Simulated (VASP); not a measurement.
# KMgF3: a set of VASP runs, part 4 of 4

How do the results for KMgF3 move with the method? Left out of this account: 1 further run (self-consistent run: it ended without a result to show). The start is a cell from a database of measured crystal structures.

VASP 6.6.1, plane waves and PAW; the level of theory is named at each step.

So far, pressure (GPa): step 2 (reference run, PBE) 3.37; step 3 (single point with fields (LDA), changed input) -7.25; step 4 (full relaxation (PBE + D3, through ASE), PBE with D3) -0.00468; step 5 (density of states (LDA)) -4.50.

### 6. Relaxing cell and atoms (PW91, through ASE), changed input

This step: PW91; plane waves and PAW (K_sv, Mg, F) (VASP 6.6.1).

Properties are meant for the cell that this level of theory prefers, so cell and atoms are relaxed first (ISIF = 3) until forces and stress are small; EDIFFG sets the threshold. PW91 is the forerunner of PBE and gives much the same. Some settings are moved from the usual, to see what they do.

Contents of run.py:

```python
import numpy as np
from ase.calculators.vasp import Vasp
from ase.io import read

atoms = read('KMgF3.cif')

calc = Vasp(
    pp='PBE',
    prec='Accurate',
    encut=520,
    ediff=1e-06,
    nelm=100,
    ismear=-1,
    sigma=0.3,
    lreal=False,
    algo='Normal',
    gga='91',
    lorbit=11,
    lwave=False,
    lcharg=False,
    kpar=2,
    ibrion=2,
    nsw=60,
    isif=3,
    ediffg=-0.01,
    maxmix=40,
    pp_version='64',
    setups={'K': '_sv', 'Mg': '', 'F': ''},
    kpts=(7, 7, 7),
    gamma=True,
    txt='vasp.out',
)
atoms.calc = calc

print("energy (eV):", round(atoms.get_potential_energy(), 6))
print("Fermi level (eV):", round(calc.get_fermi_level(), 4))
print("forces (eV/A):")
print(np.round(atoms.get_forces(), 4))
print("stress (GPa, Voigt, tension positive):", np.round(atoms.get_stress() * 160.21766, 3))
print("cell (A, degrees):", np.round(atoms.cell.cellpar(), 4))
print("volume (A^3):", round(atoms.get_volume(), 4))
print("positions:")
print(np.round(atoms.get_scaled_positions(), 5))
```

Contents of KMgF3.cif:

```cif
data_KMgF3
_cell_length_a 3.98590000
_cell_length_b 3.98590000
_cell_length_c 3.98590000
_cell_angle_alpha 90.00000000
_cell_angle_beta 90.00000000
_cell_angle_gamma 90.00000000
_space_group_name_H-M_alt 'Pm-3m'
_space_group_name_Hall '-P 4 2 3'
_space_group_IT_number 221
loop_
_space_group_symop_operation_xyz
'x,y,z'
'-x,-y,-z'
'-y,x,z'
'y,-x,-z'
'-x,-y,z'
'x,y,-z'
'y,-x,z'
'-y,x,-z'
'x,-y,-z'
'-x,y,z'
'-y,-x,-z'
'y,x,z'
'-x,y,-z'
'x,-y,z'
'y,x,-z'
'-y,-x,z'
'z,x,y'
'-z,-x,-y'
'z,-y,x'
'-z,y,-x'
'z,-x,-y'
'-z,x,y'
'z,y,-x'
'-z,-y,x'
'-z,x,-y'
'z,-x,y'
'-z,-y,-x'
'z,y,x'
'-z,-x,y'
'z,x,-y'
'-z,y,x'
'z,-y,-x'
'y,z,x'
'-y,-z,-x'
'x,z,-y'
'-x,-z,y'
'-y,z,-x'
'y,-z,x'
'-x,z,y'
'x,-z,-y'
'-y,-z,x'
'y,z,-x'
'-x,-z,-y'
'x,z,y'
'y,-z,-x'
'-y,z,x'
'x,-z,y'
'-x,z,-y'
loop_
_atom_site_label
_atom_site_type_symbol
_atom_site_symmetry_multiplicity
_atom_site_Wyckoff_symbol
_atom_site_fract_x
_atom_site_fract_y
_atom_site_fract_z
_atom_site_occupancy
K1 K 1 b 0.5000000000 0.5000000000 0.5000000000 1
Mg1 Mg 1 a 0.0000000000 0.0000000000 0.0000000000 1
F1 F 3 d 0.0000000000 0.0000000000 0.5000000000 1
```

Potentials, in the order of the species: K_sv, Mg and F (PBE family, release 64).

Command:

```
export ASE_VASP_COMMAND="mpirun -np 2 vasp_std"
python run.py
```

Output:

```text
energy (eV): -24.702958
Fermi level (eV): 2.2914
forces (eV/A):
[[ 0.  0.  0.]
 [-0. -0.  0.]
 [ 0.  0.  0.]
 [-0. -0.  0.]
 [-0. -0.  0.]]
stress (GPa, Voigt, tension positive): [ 0.026  0.026  0.026 -0.     0.    -0.   ]
cell (A, degrees): [ 4.0365  4.0365  4.0365 90.     90.     90.    ]
volume (A^3): 65.7685
positions:
[[0.5 0.5 0.5]
 [0.  0.  0. ]
 [0.  0.  0.5]
 [0.5 0.  0. ]
 [0.  0.5 0. ]]
```

The job ended after 43 s (2 MPI ranks of AMD EPYC 7R43, shared host; peak memory 0.3 GiB).

The INCAR that ASE wrote:

```
ENCUT = 520.000000
SIGMA = 0.300000
EDIFF = 1.00e-06
EDIFFG = -1.00e-02
ALGO = Normal
GGA = 91
PREC = Accurate
IBRION = 2
ISIF = 3
ISMEAR = -1
KPAR = 2
LORBIT = 11
MAXMIX = 40
NELM = 100
NSW = 60
LCHARG = .FALSE.
LWAVE = .FALSE.
LREAL = .FALSE.
```

The KPOINTS that ASE wrote:

```
KPOINTS created by Atomic Simulation Environment
0
Gamma
7 7 7
0 0 0
```

VASP's own log, vasp.out:

```text
[banner, memory and clock lines left out]
running    2 mpi-ranks, on    1 nodes
 distrk:  each k-point on    1 cores,    2 groups
 distr:  one band on    1 cores,    1 groups

 POSCAR found type information on POSCAR K MgF
 POSCAR found :  3 types and       5 ions
 [... a notice as in an earlier step ...]

 LDA part: xc-table for (Slater(with rela. corr.)+CA(PZ))
 , standard interpolation
 POSCAR, INCAR and KPOINTS ok, starting setup
 FFT: planning ... GRIDC
 FFT: planning ... GRID_SOFT
 FFT: planning ... GRID
 WAVECAR not read
 entering main loop
       N       E                     dE             d eps       ncg     rms          rms(c)
DAV:   1     0.251128515128E+03    0.25113E+03   -0.17911E+04   816   0.154E+03
DAV:   2    -0.142894654797E+02   -0.26542E+03   -0.25609E+03  1088   0.392E+02
DAV:   3    -0.262599398037E+02   -0.11970E+02   -0.11943E+02  1004   0.831E+01
DAV:   4    -0.269799369542E+02   -0.72000E+00   -0.71884E+00  1380   0.117E+01
DAV:   5    -0.269819259661E+02   -0.19890E-02   -0.19889E-02   948   0.672E-01    0.919E+00
DAV:   6    -0.246933160883E+02    0.22886E+01   -0.98605E+00   884   0.234E+01    0.387E+00
DAV:   7    -0.246828652409E+02    0.10451E-01   -0.26245E-01  1068   0.346E+00    0.247E+00
DAV:   8    -0.246817506524E+02    0.11146E-02   -0.72295E-02   928   0.291E+00    0.305E-01
DAV:   9    -0.246812355257E+02    0.51513E-03   -0.14928E-02   980   0.897E-01    0.122E-01
DAV:  10    -0.246816059237E+02   -0.37040E-03   -0.12939E-03  1080   0.292E-01    0.641E-02
DAV:  11    -0.246816406713E+02   -0.34748E-04   -0.17829E-04   956   0.105E-01    0.340E-02
DAV:  12    -0.246816127134E+02    0.27958E-04   -0.13958E-04   908   0.825E-02    0.205E-03
DAV:  13    -0.246816131331E+02   -0.41971E-06   -0.22723E-06   804   0.124E-02
   1 F= -.24681613E+02 E0= -.24681608E+02  d E =-.246816E+02
 curvature:   0.00 expect dE= 0.000E+00 dE for cont linesearch  0.000E+00
 trial: gam= 0.00000 g(F)=  0.000E+00 g(S)=  0.387E-01 ort = 0.000E+00 (trialstep = 0.100E+01)
 search vector abs. value=  0.387E-01
 bond charge predicted
       N       E                     dE             d eps       ncg     rms          rms(c)
DAV:   1    -0.250493307040E+02   -0.36772E+00   -0.69322E+00   832   0.247E+01    0.467E+00
DAV:   2    -0.247260977024E+02    0.32323E+00   -0.20839E+00   848   0.112E+01    0.921E-01
DAV:   3    -0.247020548431E+02    0.24043E-01   -0.13436E-01  1132   0.311E+00    0.301E-01
DAV:   4    -0.247022804229E+02   -0.22558E-03   -0.23975E-03  1016   0.386E-01    0.159E-01
DAV:   5    -0.247027471925E+02   -0.46677E-03   -0.14594E-03   928   0.288E-01    0.121E-01
DAV:   6    -0.247027056396E+02    0.41553E-04   -0.26459E-04  1088   0.121E-01    0.221E-02
DAV:   7    -0.247027070518E+02   -0.14122E-05   -0.14486E-05  1072   0.172E-02    0.114E-02
DAV:   8    -0.247027068023E+02    0.24952E-06   -0.39777E-06   916   0.147E-02
   2 F= -.24702707E+02 E0= -.24702699E+02  d E =-.210937E-01
 trial-energy change:   -0.021094  1 .order   -0.021516   -0.038680   -0.004352
 step:   1.1384(harm=  1.1268)  dis= 0.00000  next Energy=   -24.703007 (dE=-0.214E-01)
 bond charge predicted
       N       E                     dE             d eps       ncg     rms          rms(c)
DAV:   1    -0.247096128735E+02   -0.69058E-02   -0.13195E-01   848   0.342E+00    0.642E-01
DAV:   2    -0.247029326994E+02    0.66802E-02   -0.31809E-02   824   0.145E+00    0.202E-02
DAV:   3    -0.247029656042E+02   -0.32905E-04   -0.19834E-04   948   0.118E-01    0.217E-02
DAV:   4    -0.247029655618E+02    0.42446E-07   -0.42839E-06   968   0.143E-02
   3 F= -.24702966E+02 E0= -.24702958E+02  d E =-.213524E-01
 curvature:  -0.56 expect dE=-0.181E-05 dE for cont linesearch -0.181E-05
 trial: gam= 0.00000 g(F)=  0.174E-65 g(S)=  0.324E-05 ort =-0.354E-03 (trialstep = 0.103E+01)
 search vector abs. value=  0.324E-05
 reached required accuracy - stopping structural energy minimisation
```

OUTCAR, selected parts (step 6):

```text
   NELECT =      32.0000    total number of electrons

 E-fermi :   2.2914

 k-point     1 :       0.0000    0.0000    0.0000
  band No.  band energies     occupation
    ...
     12      -2.4701      2.00000
     13      -2.4701      2.00000
     14      -2.2056      2.00000
     15      -2.2056      2.00000
     16      -2.2056      2.00000
     17       5.1771      0.00013
     18       8.1712      0.00000
     19       8.1712      0.00000
     20      10.2665      0.00000

  Total       -0.0105814     -0.0105814     -0.0105814      0.0000000      0.0000000     -0.0000000
  in kB       -0.2577719     -0.2577719     -0.2577719      0.0000000      0.0000000     -0.0000000
  external PRESSURE =      -0.2577719 kB  Pullay stress =       0.0000000 kB

 POSITION                                       TOTAL-FORCE (eV/Angst)
 -----------------------------------------------------------------------------------
      2.01825      2.01825      2.01825         0.000000      0.000000      0.000000
      0.00000      0.00000      0.00000        -0.000000     -0.000000      0.000000
      0.00000      0.00000      2.01825         0.000000      0.000000      0.000000
      2.01825      0.00000     -0.00000        -0.000000     -0.000000      0.000000
     -0.00000      2.01825     -0.00000        -0.000000     -0.000000      0.000000
 -----------------------------------------------------------------------------------
    total drift:                                0.000000     -0.000000      0.000000

  FREE ENERGIE OF THE ION-ELECTRON SYSTEM (eV)
  ---------------------------------------------------
  free  energy   TOTEN  =       -24.7029655618 eV

  energy  without entropy=      -24.7029494709  energy(sigma->0) =      -24.70295752

[... 7 parts as in an earlier step ...]

[... 11 further parts left out ...]
```

The run converged; its settings lie outside those of the reference runs, so its numbers are set aside.

Settings moved from the usual: MAXMIX = 40, ISMEAR = -1 and SIGMA = 0.3.

MAXMIX acts on the way to self-consistency or on speed; a fully converged result doesn't depend on them, though slow mixing can meet EDIFF with the stress still off.

### 7. Summary of results

```yaml
pressure_pbe_7x7x7_mesh: 3.37 GPa
gap_on_the_k_mesh_pbe_7x7x7_mesh: 7.34 eV
relaxed_volume_pbe_d3_7x7x7_mesh_ferromagnetic_start: 13.11 Å³/atom
relaxed_conventional_cell_a_b_c_pbe_d3_7x7x7_mesh_ferromagnetic_start: 4.032, 4.032, 4.032 Å
space_group_after_relaxing_within_0p02_a_held_by_the_run_pbe_d3_7x7x7_mesh_ferromagnetic_start: Pm-3m (No. 221)
gap_among_the_points_of_the_dos_mesh_alone_an_upper_bound_lda_10x10x10_mesh_ferromagnetic_start: 6.98 eV
```

In words: Total energies from different functionals or data sets have different zeros and can't be compared. Gaps read on different meshes can't be compared where a mesh misses the band edge. Full relaxation (PBE + D3, through ASE): The cell grew by 3.5 % in volume. Density of states (LDA): The most distinct maxima of the density of states (total) lie at -8.92, -1.88, -1.60, -1.19 and -0.36 eV, the highest at -8.92 eV. Semilocal functionals usually underestimate gaps. No search among competing phases was made, and a listed structure need not be the one stable at ambient conditions. All values are for a static lattice at zero temperature.

[Lines on the potential files, build, host, timing and source positions are cut from VASP's logs without a mark.]

[Logs are printed without paths, hosts, clocks, repeated set-up lines and the standing remarks that a program may print on its own settings, such as how far it seeks lower states.]

[Hosts, paths, dates, database ids (printed as entryN), source tags and the programs' standing remarks are cut or masked in the printed files.]

[A measured line is paired with the nearest computed mode of its activity, which favours agreement.]

[In band tables of VASP the shares of atoms and orbitals are scaled to a sum of 1 inside the atoms' spheres.]
